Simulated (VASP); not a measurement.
# EuGe2 (P-3m1) in VASP: notebook, part 2 of 2

VASP 6.6.1.

### 3 Single point, LDA, collinear spin, ferromagnetic start (volume scaled by 0.66)

INCAR reads:

```
PREC = Accurate
ENCUT = 520
EDIFF = 1E-6
ISMEAR = -1
SIGMA = 0.03
LREAL = False
LASPH = True
NELM = 150
ALGO = Normal
ISIF = 2
LWAVE = False
LCHARG = True
ISPIN = 2
MAGMOM = 7 0 0
LORBIT = 11
LMAXMIX = 6
GGA = CA
LELF = True
LVHAR = True
NBANDS = 34
```

KPOINTS reads:

```
Automatic mesh
0
Gamma
  8 8 7
```

POSCAR reads:

```
EuGe2
1.0
    3.7945502209      0.0000000000      0.0000000000
   -1.8972751104      3.2861768872      0.0000000000
    0.0000000000      0.0000000000      3.7356723099
Eu Ge
1 2
Direct
    0.0000000000      0.0000000000      0.0000000000
    0.6666666667      0.3333333333      0.5157329300
    0.3333333333      0.6666666667      0.4842670700
```

Potentials or basis: VASP PAW PBE potentials, release 64 (Eu, Ge_d).

Started as:

```bash
cat potpaw_PBE.64/Eu/POTCAR potpaw_PBE.64/Ge_d/POTCAR > POTCAR
mpirun -np 1 vasp_std > vasp.out
```

OUTCAR:

```text
PREC = Accurate
   ENCUT = 520
   EDIFF = 1E-6
   ISMEAR = -1
   LREAL = False
   LASPH = True
   NELM = 150
   ISIF = 2
   ISPIN = 2
   LORBIT = 11
   GGA = CA

 ion  position               nearest neighbor table
   1  0.000  0.000  0.000-   2 2.84   3 2.84   3 2.84   2 2.84   2 2.84   3 2.84   2 2.92   3 2.92
                             3 2.92   2 2.92   2 2.92   3 2.92
   2  0.667  0.333  0.516-   3 2.19   3 2.19   3 2.19   1 2.84   1 2.84   1 2.84   1 2.92   1 2.92
                             1 2.92
   3  0.333  0.667  0.484-   2 2.19   2 2.19   2 2.19   1 2.84   1 2.84   1 2.84   1 2.92   1 2.92
                             1 2.92

  LATTYP: Found a hexagonal cell.
 ALAT       =     3.7945502209
 C/A-ratio  =     0.9844835600

  Lattice vectors:

 A1 = (   3.7945502209,   0.0000000000,   0.0000000000)
 A2 = (  -1.8972751104,   3.2861768872,   0.0000000000)
 A3 = (   0.0000000000,   0.0000000000,   3.7356723099)

Analysis of symmetry for initial positions (statically):
=====================================================================
 Subroutine PRICEL returns:
 Original cell was already a primitive cell.

 Routine SETGRP: Setting up the symmetry group for a
 hexagonal supercell.

 Subroutine GETGRP returns: Found 12 space group operations
 (whereof 12 operations were pure point group operations)
 out of a pool of 24 trial point group operations.

The static configuration has the point symmetry D_3d.

Analysis of symmetry for dynamics (positions and initial velocities):
=====================================================================
 Subroutine PRICEL returns:
 Original cell was already a primitive cell.

 Routine SETGRP: Setting up the symmetry group for a
 hexagonal supercell.

 Subroutine GETGRP returns: Found 12 space group operations
 (whereof 12 operations were pure point group operations)
 out of a pool of 24 trial point group operations.
[... 155 lines left out ...]

 Free energy of the ion-electron system (eV)
  ---------------------------------------------------
  ext. energy  EPLUGINS =         0.00000000
  ---------------------------------------------------
  free energy    TOTEN  =       -21.89335727 eV

  energy without entropy =      -21.88971497  energy(sigma->0) =      -21.89153612

 E-fermi :   8.5418     XC(G=0): -13.0755

 val. band max:        8.5025671050   @ k =   0.1250  -0.0000   0.4286
 cond. band min:       8.5452797054   @ k =   0.0000   0.1250   0.1429
 fundamental gap:      0.0427126004
 Fermi energy:         8.5418402297

 spin component 1

 k-point     1 :       0.0000    0.0000    0.0000
  band No.  band energies     occupation
      1     -32.3155      1.00000
      2     -17.0027      1.00000
      3     -17.0027      1.00000
      4     -16.9541      1.00000
      5     -16.8637      1.00000
      6     -16.8637      1.00000
[... 877 lines left out ...]
     33      17.2888      0.00000
     34      17.5897      0.00000

 [... further k-points ...]

 spin component 2

 k-point     1 :       0.0000    0.0000    0.0000
  band No.  band energies     occupation
      1     -29.6432      1.00000
      2     -16.9960      1.00000
      3     -16.9960      1.00000
      4     -16.9472      1.00000
      5     -16.8559      1.00000
      6     -16.8559      1.00000
[... 877 lines left out ...]
     33      17.9588      0.00000
     34      18.4162      0.00000

 [... further k-points ...]
[... 5 lines left out ...]
  --------------------------------------------------------------------------------------
  -------------------------------------------------------------------------------------
  Total       14.9455259     14.9455259      8.5114905      0.0000000      0.0000000      0.0000000
  in kB      514.0457448    514.0457448    292.7495155      0.0000000      0.0000000      0.0000000
  external PRESSURE =     440.2803350 kB  Pullay stress =       0.0000000 kB

 VOLUME and BASIS-vectors are now :
 -----------------------------------------------------------------------------
  energy-cutoff  :      520.00
  volume of cell :       46.58
      direct lattice vectors                 reciprocal lattice vectors
     3.794550221  0.000000000  0.000000000     0.263535845  0.152152491  0.000000000
    -1.897275110  3.286176887  0.000000000     0.000000000  0.304304982  0.000000000
     0.000000000  0.000000000  3.735672310     0.000000000  0.000000000  0.267689432

 POSITION                                       TOTAL-FORCE (eV/Angst)
 -----------------------------------------------------------------------------------
      0.00000      0.00000      0.00000        -0.000000      0.000000     -0.000000
      1.89728      1.09539      1.92661        -0.000000      0.000000      0.215925
     -0.00000      2.19078      1.80906         0.000000      0.000000     -0.215925
 -----------------------------------------------------------------------------------
    total drift:                                0.000000     -0.000000      0.000000

  FREE ENERGIE OF THE ION-ELECTRON SYSTEM (eV)
  ---------------------------------------------------
  free  energy   TOTEN  =       -21.8933572664 eV

  energy  without entropy=      -21.8897149738  energy(sigma->0) =      -21.89153612

 total charge

# of ion       s       p       d       f       tot
--------------------------------------------------
    1        2.039   5.709   0.809   6.480  15.036
    2        1.131   1.618  10.136   0.000  12.885
    3        1.131   1.618  10.136   0.000  12.885
--------------------------------------------------
tot          4.300   8.946  21.081   6.480  40.807

 magnetization (x)

# of ion       s       p       d       f       tot
--------------------------------------------------
    1       -0.007  -0.073   0.131   6.396   6.447
    2       -0.008   0.014   0.022   0.000   0.029
    3       -0.008   0.014   0.022   0.000   0.029
--------------------------------------------------
tot         -0.023  -0.044   0.175   6.396   6.505
```

Run time: 5.7 min. Hardware: 1 thread of Oxide Virtual Turin-like, shared host; peak memory 0.23 GiB.

What came out:

```
Free energy                                           : -21.8934 eV
Pressure                                              : 44.0 GPa
Largest force                                         : 0.216 eV/Å
Net moment                                            : 6.88 μB per cell
Site moments                                          : Eu +6.45; Ge +0.03 μB
Valence electrons inside the program's atomic spheres : Eu 15.04; Ge 12.88
```

Forces on the atoms (eV/Å):
```
Eu   0.000  0.000  0.000
Ge   0.000  0.000  0.216
Ge   0.000  0.000 -0.216
```

Caveat: the PAW data sets were made with another functional, which shifts forces and pressure a little; spin-orbit coupling is left out, which moves the levels of the heavy elements; without U or exact exchange the f levels are misplaced, which can shift volumes. The state reached can hang on the start; a lower one may exist.

### 4 Single point, LDA, collinear spin, ferromagnetic start (volume scaled by 0.74)

INCAR reads:

```
SYSTEM = EuGe2
ALGO = Normal
EDIFF = 1E-6
ENCUT = 520
GGA = CA
ISIF = 2
ISMEAR = -1
ISPIN = 2
LASPH = .True.
LCHARG = .False.
LMAXMIX = 6
LORBIT = 11
LREAL = .False.
LWAVE = .False.
MAGMOM = 7 0 0
NBANDS = 34
NELM = 150
PREC = Accurate
SIGMA = 0.03
```

KPOINTS reads:

```
k-points
0
Gamma
  8 8 7
  0 0 0
```

POSCAR reads:

```
EuGe2
1.0
    3.9420570015      0.0000000000      0.0000000000
   -1.9710285008      3.4139215065      0.0000000000
    0.0000000000      0.0000000000      3.8808903104
Eu Ge
1 2
Direct
    0.0000000000      0.0000000000      0.0000000000
    0.6666666667      0.3333333333      0.5157329300
    0.3333333333      0.6666666667      0.4842670700
```

Potentials or basis: VASP PAW PBE potentials, release 64 (Eu, Ge_d).

Started as:

```bash
cat potpaw_PBE.64/Eu/POTCAR potpaw_PBE.64/Ge_d/POTCAR > POTCAR
mpirun -np 1 vasp_std > vasp.out
```

OUTCAR:

```text
SYSTEM = EuGe2
   EDIFF = 1E-6
   ENCUT = 520
   GGA = CA
   ISIF = 2
   ISMEAR = -1
   ISPIN = 2
   LASPH = .True.
   LORBIT = 11
   LREAL = .False.
   NELM = 150
   PREC = Accurate

 ion  position               nearest neighbor table
   1  0.000  0.000  0.000-   2 2.95   3 2.95   2 2.95   3 2.95   2 2.95   3 2.95   2 3.03   3 3.03
                             2 3.03   3 3.03   2 3.03   3 3.03
   2  0.667  0.333  0.516-   3 2.28   3 2.28   3 2.28   1 2.95   1 2.95   1 2.95   1 3.03   1 3.03
                             1 3.03
   3  0.333  0.667  0.484-   2 2.28   2 2.28   2 2.28   1 2.95   1 2.95   1 2.95   1 3.03   1 3.03
                             1 3.03
[... 2007 lines left out ...]
     3.942057001  0.000000000  0.000000000     0.253674668  0.146459138  0.000000000
    -1.971028501  3.413921506  0.000000000     0.000000000  0.292918275  0.000000000
     0.000000000  0.000000000  3.880890310     0.000000000  0.000000000  0.257672833

 POSITION                                       TOTAL-FORCE (eV/Angst)
 -----------------------------------------------------------------------------------
      0.00000      0.00000      0.00000         0.000000      0.000000      0.000000
      1.97103      1.13797      2.00150         0.000000      0.000000      0.178626
     -0.00000      2.27595      1.87939        -0.000000      0.000000     -0.178626
 -----------------------------------------------------------------------------------
    total drift:                               -0.000000      0.000000      0.000000

  FREE ENERGIE OF THE ION-ELECTRON SYSTEM (eV)
  ---------------------------------------------------
  free  energy   TOTEN  =       -23.0128138311 eV

  energy  without entropy=      -23.0088915224  energy(sigma->0) =      -23.01085268

 total charge

# of ion       s       p       d       f       tot
--------------------------------------------------
    1        2.032   5.691   0.668   6.495  14.885
    2        1.131   1.474  10.094   0.000  12.699
    3        1.131   1.474  10.094   0.000  12.699
--------------------------------------------------
tot          4.293   8.638  20.856   6.495  40.283

 magnetization (x)

# of ion       s       p       d       f       tot
--------------------------------------------------
    1       -0.008  -0.077   0.110   6.433   6.458
    2       -0.007   0.008   0.015   0.000   0.015
    3       -0.007   0.008   0.015   0.000   0.015
--------------------------------------------------
tot         -0.022  -0.062   0.139   6.433   6.487
```

It took 6.3 min on 1 thread of Oxide Virtual Turin-like, shared host; peak memory 0.25 GiB.

Results:

| Quantity | Value |
| --- | --- |
| Free energy | -23.0128 eV |
| Pressure | 21.4 GPa |
| Largest force | 0.179 eV/Å |
| Net moment | 6.86 μB per cell |
| Site moments | Eu +6.46; Ge +0.01 μB |
| Valence electrons inside the program's atomic spheres | Eu 14.88; Ge 12.70 |

Forces in eV/Å, atoms in the order of the input:
```
Eu   0.000  0.000  0.000
Ge   0.000  0.000  0.179
Ge   0.000  0.000 -0.179
```

Stress tensor (GPa, compression positive):
```
25.67  0.00  0.00
 0.00 25.67  0.00
 0.00  0.00 12.92
```

Caveat: the PAW data sets were made with another functional, which shifts forces and pressure a little; spin-orbit coupling is left out, which moves the levels of the heavy elements; without U or exact exchange the f levels are misplaced, which can shift volumes. The state reached can hang on the start; a lower one may exist.

### 5 Summary

| cell | gap on the mesh (eV) | pressure (GPa) | moment (μB) | largest force (eV/Å) |
| --- | --- | --- | --- | --- |
| a = 4.695, b = 4.695, c = 4.622 Å, angles 90.0, 90.0, 120.0°, 3 atoms | none | -9.8 | 6.88 | 0.11 |
| a = 3.795, b = 3.795, c = 3.736 Å, angles 90.0, 90.0, 120.0°, 3 atoms | none | 44.0 | 6.88 | 0.22 |
| a = 3.942, b = 3.942, c = 3.881 Å, angles 90.0, 90.0, 120.0°, 3 atoms | none | 21.4 | 6.86 | 0.18 |

Alike in all rows: task single point; level LDA; potentials or basis VASP PAW PBE potentials, release 64 (Eu, Ge_d); spin collinear, ferromagnetic start; k mesh 8 × 8 × 7; cutoff (eV) 520; smearing fermi-dirac 0.03 eV.

Caveats: the PAW data sets were made with another functional, which shifts forces and pressure a little; spin-orbit coupling is left out, which moves the levels of the heavy elements; without U or exact exchange the f levels are misplaced, which can shift volumes.

Absolute energies hang on the potentials; compare differences alone.
